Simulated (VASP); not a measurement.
# Ba (Im-3m) in VASP: single point with r2SCAN0

Aim: the single point of Ba with r2SCAN0.

Program: VASP 6.6.1. These are calculated values, not measurements. Logs are shortened: lines on timing, memory, paths and dates and some standing lists are left out, and cuts for length are marked.

### 1 The cell of the first run

It takes space group Im-3m (No. 229, cubic). Conventional cell: a = 5.069 Å, b = 5.069 Å, c = 5.069 Å, α = 90.00°, β = 90.00°, γ = 90.00°. Within 5.8 Å of Ba (site symmetry m-3m) lie 14 Ba at 4.39 to 5.07 Å.

### 2 Single point, r2SCAN0

POSCAR reads:

```
Ba
1.0
   -2.5347296389      2.5347296389      2.5347296389
    2.5347296389     -2.5347296389      2.5347296389
    2.5347296389      2.5347296389     -2.5347296389
Ba
1
Direct
    0.0000000000      0.0000000000      0.0000000000
```

INCAR.step1 reads:

```
PREC     = Accurate       # precision mode
ENCUT    = 520            # plane-wave cutoff, eV
EDIFF    = 1E-5           # SCF threshold, eV
ISMEAR   = -1             # smearing method
SIGMA    = 0.05           # smearing width, eV
LREAL    = F              # projectors in reciprocal space
LASPH    = T              # aspherical terms in the spheres
NELM     = 60             # most SCF steps
ALGO     = Normal         # electronic algorithm
ISIF     = 2              # what is computed and relaxed
LWAVE    = T              # write WAVECAR
LCHARG   = F              # write CHGCAR
GGA      = PE             # functional
NBANDS   = 11             # bands
LUSENCCL = F
```

INCAR.step2 reads:

```
PREC     = Accurate       # precision mode
ENCUT    = 520            # plane-wave cutoff, eV
EDIFF    = 1E-6           # SCF threshold, eV
ISMEAR   = -1             # smearing method
SIGMA    = 0.05           # smearing width, eV
LREAL    = F              # projectors in reciprocal space
LASPH    = T              # aspherical terms in the spheres
NELM     = 60             # most SCF steps
ALGO     = Normal         # electronic algorithm
ISIF     = 2              # what is computed and relaxed
LWAVE    = F              # write WAVECAR
LCHARG   = F              # write CHGCAR
METAGGA  = R2SCAN         # meta-GGA
LHFCALC  = T              # exact exchange
AEXX     = 0.25           # exact-exchange fraction
LMIXTAU  = T            
PRECFOCK = Normal       
ISTART   = 1            
NBANDS   = 11             # bands
LUSENCCL = F
```

KPOINTS reads:

```
Automatic mesh
0
Gamma
  6 6 6
```

Potentials or basis: VASP PAW PBE potentials, release 64 (Ba_sv).

Started as:

```sh
cat potpaw_PBE.64/Ba_sv/POTCAR > POTCAR
cp INCAR.step1 INCAR
mpirun -np 1 vasp_std > vasp.out
cp INCAR.step2 INCAR
mpirun -np 1 vasp_std > vasp.out
```

OUTCAR:

```text
PREC = Accurate
   ENCUT = 520
   EDIFF = 1E-6
   ISMEAR = -1
   LREAL = F
   LASPH = T
   NELM = 60
   ISIF = 2
   METAGGA = R2SCAN
   LHFCALC = T
   AEXX = 0.25
   PRECFOCK = Normal
   ISTART = 1

 ion  position               nearest neighbor table
   1  0.000  0.000  0.000-

  LATTYP: Found a body centered cubic cell.
 ALAT       =     5.0694592778

  Lattice vectors:

 A1 = (  -2.5347296389,   2.5347296389,   2.5347296389)
 A2 = (   2.5347296389,  -2.5347296389,   2.5347296389)
 A3 = (   2.5347296389,   2.5347296389,  -2.5347296389)

Analysis of symmetry for initial positions (statically):
=====================================================================
 Subroutine PRICEL returns:
 Original cell was already a primitive cell.

 Routine SETGRP: Setting up the symmetry group for a
 body centered cubic supercell.

 Subroutine GETGRP returns: Found 48 space group operations
 (whereof 48 operations were pure point group operations)
 out of a pool of 48 trial point group operations.

The static configuration has the point symmetry O_h .

Analysis of symmetry for dynamics (positions and initial velocities):
=====================================================================
 Subroutine PRICEL returns:
 Original cell was already a primitive cell.

 Routine SETGRP: Setting up the symmetry group for a
 body centered cubic supercell.

 Subroutine GETGRP returns: Found 48 space group operations
 (whereof 48 operations were pure point group operations)
 out of a pool of 48 trial point group operations.

The dynamic configuration has the point symmetry O_h .

 Subroutine INISYM returns: Found 48 space group operations
 (whereof 48 operations are pure point group operations),
 and found     1 'primitive' translations

----------------------------------------------------------------------------------------

                                     Primitive cell

  volume of cell :      65.1411

  direct lattice vectors                    reciprocal lattice vectors
    -2.534729639  2.534729639  2.534729639     0.000000000  0.197259697  0.197259697
     2.534729639 -2.534729639  2.534729639     0.197259697  0.000000000  0.197259697
     2.534729639  2.534729639 -2.534729639     0.197259697  0.197259697  0.000000000

  length of vectors
     4.390280518  4.390280518  4.390280518     0.278967339  0.278967339  0.278967339

  position of ions in fractional coordinates (direct lattice)
     0.000000000  0.000000000  0.000000000

  ion indices of the primitive-cell ions
   primitive index   ion index
                 1           1

----------------------------------------------------------------------------------------

 KPOINTS: Automatic mesh

Automatic generation of k-mesh.
 Grid dimensions read from file:
 generate k-points for:    6    6    6

 Generating k-lattice:

  Cartesian coordinates                     Fractional coordinates (reciprocal lattice)
     0.000000000  0.032876616  0.032876616     0.166666667  0.000000000  0.000000000
     0.032876616  0.000000000  0.032876616     0.000000000  0.166666667  0.000000000
     0.032876616  0.032876616  0.000000000     0.000000000  0.000000000  0.166666667

  Length of vectors
     0.046494556  0.046494556  0.046494556

  Shift w.r.t. Gamma in fractional coordinates (k-lattice)
     0.000000000  0.000000000  0.000000000

 Subroutine IBZKPT returns following result:
 ===========================================

 Found     16 irreducible k-points:

 Following reciprocal coordinates:
            Coordinates               Weight
  0.000000  0.000000  0.000000      1.000000
  0.166667  0.000000  0.000000     12.000000
  0.333333  0.000000  0.000000     12.000000
  0.500000  0.000000  0.000000      6.000000
  0.166667  0.166667  0.000000     24.000000
  0.333333  0.166667  0.000000     48.000000
[... 8 lines left out ...]
  0.500000  0.500000  0.333333     12.000000
  0.500000  0.500000  0.500000      1.000000
   k-points           NKPTS =     16   k-points in BZ     NKDIM =    216   number of bands    NBANDS=     11
   number of dos      NEDOS =    301   number of ions     NIONS =      1
   total plane-waves  NPLWV =  46656
   dimension x,y,z NGX =    36 NGY =   36 NGZ =   36
   dimension x,y,z NGXF=    72 NGYF=   72 NGZF=   72
   ions per type =               1
   NGX,Y,Z   is equivalent  to a cutoff of  13.63, 13.63, 13.63 a.u.
   NGXF,Y,Z  is equivalent  to a cutoff of  27.26, 27.26, 27.26 a.u.
 SYSTEM =  unknown system
   PREC   = accura    normal or accurate (medium, high low for compatibility)
   ISTART =      1    job   : 0-new  1-cont  2-samecut
   ICHARG =      0    charge: 1-file 2-atom 10-const
   ISPIN  =      1    spin polarized calculation?
   LNONCOLLINEAR =      F non collinear calculations
   LSORBIT =      F    spin-orbit coupling
   LASPH  =      T    aspherical Exc in radial PAW
   ENCUT  =  520.0 eV  38.22 Ry    6.18 a.u.   8.16  8.16  8.16*2*pi/ulx,y,z
   NELM   =     60;   NELMIN=  2; NELMDL=  0     # of ELM steps
   EDIFF  = 0.1E-05   stopping-criterion for ELM
   LREAL  =      F    real-space projection
   EDIFFG = 0.1E-04   stopping-criterion for IOM
   NSW    =      0    number of steps for IOM
   IBRION =     -1    ionic relax: 0-MD 1-quasi-New 2-CG
   NFREE  =      0    steps in history (QN), initial steepest desc. (CG)
   ISIF   =      2    stress and relaxation
   ISYM   =      3    0-nonsym 1-usesym 2-fastsym
   POTIM  = 0.5000    time-step for ionic-motion
   TEBEG  =    0.0;   TEEND  =   0.0 temperature during run
   PSTRESS=    0.0 pullay stress
   NELECT =      10.0000    total number of electrons
   NUPDOWN=      -1.0000    fix difference up-down
   EMIN   =  10.00;   EMAX   =-10.00  energy-range for DOS
   EFERMI =   0.00;   METHOD = LEGACY
   ISMEAR =    -1;   SIGMA  =   0.05  broadening in eV -4-tet -1-fermi 0-gaus
   EFERMI_NEDOS =   21; number of points for ismear=-14 and -15
   IALGO  =     38    algorithm
   IMIX   =      1    mixing-type and parameters
     AMIX     =   0.40;   BMIX     =  1.00
     AMIX_MAG =   1.60;   BMIX_MAG =  1.00
  volume/ion in A,a.u.               =      65.14       439.59
  Fermi-wavevector in a.u.,A,eV,Ry     =   0.876577  1.656490 10.454533  0.768386
  Thomas-Fermi vector in A             =   1.996406
   LORBIT       =      0    0 simple, 1 ext, 2 COOP (PROOUT), +10 PAW based schemes
   METAGGA = R2SCAN    functional components
   LHFCALC =     T    Hartree Fock is set to
   PRECFOCK=normal    Normal, Fast or Accurate (Low or Medium for compatibility)
   ENCUT4O =  -1.0   cutoff for four orbital integrals eV
   NKREDX  =     1    reduce k-point grid by
   NKREDY  =     1    reduce k-point grid by
   NKREDZ  =     1    reduce k-point grid by
   AEXX    =    0.2500 exact exchange contribution
   HFSCREEN=    0.0000 screening length (either q_TF or 0.3 A-1)
   HFSCREENC=   0.0000 screening length for correlation (either q_TF or 0.3 A-1)
   ENCUTFOCK=  -1.0 apply spherical cutoff to Coloumb kernel
   IVDW    =     0    specifies the selected vdW correction
   LEPSILON=     F    determine dielectric tensor
   LRPA    =     F    only Hartree local field effects (RPA)
 non-spin polarized calculation
  energy-cutoff  :      520.00
  volume of cell :       65.14
 maximum number of plane-waves:      1770
 NGX is ok and might be reduce to    36
  NGX = 28; NGY = 28; NGZ = 28

 number of electron      10.0000000 magnetization

 Free energy of the ion-electron system (eV)
  ---------------------------------------------------
  ext. energy  EPLUGINS =         0.00000000
  ---------------------------------------------------
  free energy    TOTEN  =       -20.34310902 eV

  energy without entropy =      -20.33899135  energy(sigma->0) =      -20.34105018

 E-fermi :   1.8146     XC(G=0):  -6.0666

 val. band max:        1.7997837182   @ k =   0.3333   0.1667   0.1667
 cond. band min:       2.0317897231   @ k =  -0.3333   0.3333   0.3333
 fundamental gap:      0.2320060049
 Fermi energy:         1.8146332173

 k-point     1 :       0.0000    0.0000    0.0000
  band No.  band energies     occupation
      1     -30.8156      2.00000
      2     -14.3926      2.00000
      3     -14.3926      2.00000
      4     -14.3926      2.00000
      5      -2.1925      2.00000
      6       4.4609      0.00000
      7       4.4609      0.00000
      8       4.4609      0.00000
      9       5.8461      0.00000
     10       5.8461      0.00000
     11       9.4717      0.00000

 k-point     2 :       0.1667    0.0000    0.0000
  band No.  band energies     occupation
      1     -30.8045      2.00000
      2     -14.5194      2.00000
      3     -14.4290      2.00000
      4     -14.3938      2.00000
      5      -1.6050      2.00000
      6       4.0223      0.00000
      7       4.0397      0.00000
      8       4.9966      0.00000
      9       5.4920      0.00000
     10       5.8158      0.00000
     11       9.9687      0.00000

 k-point     3 :       0.3333    0.0000    0.0000
  band No.  band energies     occupation
      1     -30.7823      2.00000
      2     -14.7545      2.00000
      3     -14.5008      2.00000
      4     -14.3967      2.00000
      5      -0.2712      2.00000
      6       3.1036      0.00000
      7       3.4205      0.00000
      8       5.8056      0.00000
      9       6.0392      0.00000
     10       6.4934      0.00000
     11       9.1143      0.00000
[... 155 lines left out ...]
 k-point    15 :       0.5000    0.5000    0.3333
  band No.  band energies     occupation
      1     -30.7476      2.00000
      2     -14.7466      2.00000
      3     -14.6644      2.00000
      4     -14.6329      2.00000
      5       1.1196      2.00000
      6       1.1363      2.00000
      7       4.7661      0.00000
      8       5.0874      0.00000
      9       6.7814      0.00000
     10       7.5962      0.00000
     11       8.4687      0.00000

 k-point    16 :       0.5000    0.5000    0.5000
  band No.  band energies     occupation
      1     -30.7397      2.00000
      2     -14.7060      2.00000
      3     -14.7060      2.00000
      4     -14.7060      2.00000
      5       0.7480      2.00000
      6       0.7480      2.00000
      7       6.6654      0.00000
      8       6.6654      0.00000
      9       6.6654      0.00000
     10       7.4773      0.00000
     11       7.4773      0.00000

------------------------ aborting loop because EDIFF is reached ----------------------------------------

  FORCE on cell =-STRESS in cart. coord.  units (eV):
  Direction    XX          YY          ZZ          XY          YZ          ZX
  --------------------------------------------------------------------------------------
  -------------------------------------------------------------------------------------
  Total        0.2366304      0.2366304      0.2366304     -0.0000000     -0.0000000      0.0000000
  in kB        5.8200420      5.8200420      5.8200420     -0.0000000     -0.0000000      0.0000000
  external PRESSURE =       5.8200420 kB  Pullay stress =       0.0000000 kB

 VOLUME and BASIS-vectors are now :
 -----------------------------------------------------------------------------
  energy-cutoff  :      520.00
  volume of cell :       65.14
      direct lattice vectors                 reciprocal lattice vectors
    -2.534729639  2.534729639  2.534729639     0.000000000  0.197259697  0.197259697
     2.534729639 -2.534729639  2.534729639     0.197259697  0.000000000  0.197259697
     2.534729639  2.534729639 -2.534729639     0.197259697  0.197259697  0.000000000

 POSITION                                       TOTAL-FORCE (eV/Angst)
 -----------------------------------------------------------------------------------
      0.00000      0.00000      0.00000         0.000000     -0.000000      0.000000
 -----------------------------------------------------------------------------------
    total drift:                               -0.000000     -0.000000     -0.000000

  FREE ENERGIE OF THE ION-ELECTRON SYSTEM (eV)
  ---------------------------------------------------
  free  energy   TOTEN  =       -20.3431090208 eV

  energy  without entropy=      -20.3389913481  energy(sigma->0) =      -20.34105018
```

Run time: 29 min. Hardware: 1 × NVIDIA H100 80GB with 1 thread of AMD EPYC 7R13 (Zen 3), shared host; peak memory 1.3 GiB.

Results:

```
Free energy            : -20.3431 eV
Pressure               : 0.6 GPa
Band gap on the k mesh : zero (bands 5 and 6 overlap by 1.53 eV)
```

Caveat: the PAW data sets were made with another functional, which shifts forces and pressure a little; spin-orbit coupling is left out, which moves the levels of the heavy elements.

The gap in the log of VASP goes by the Fermi energy; the results here count the filled bands.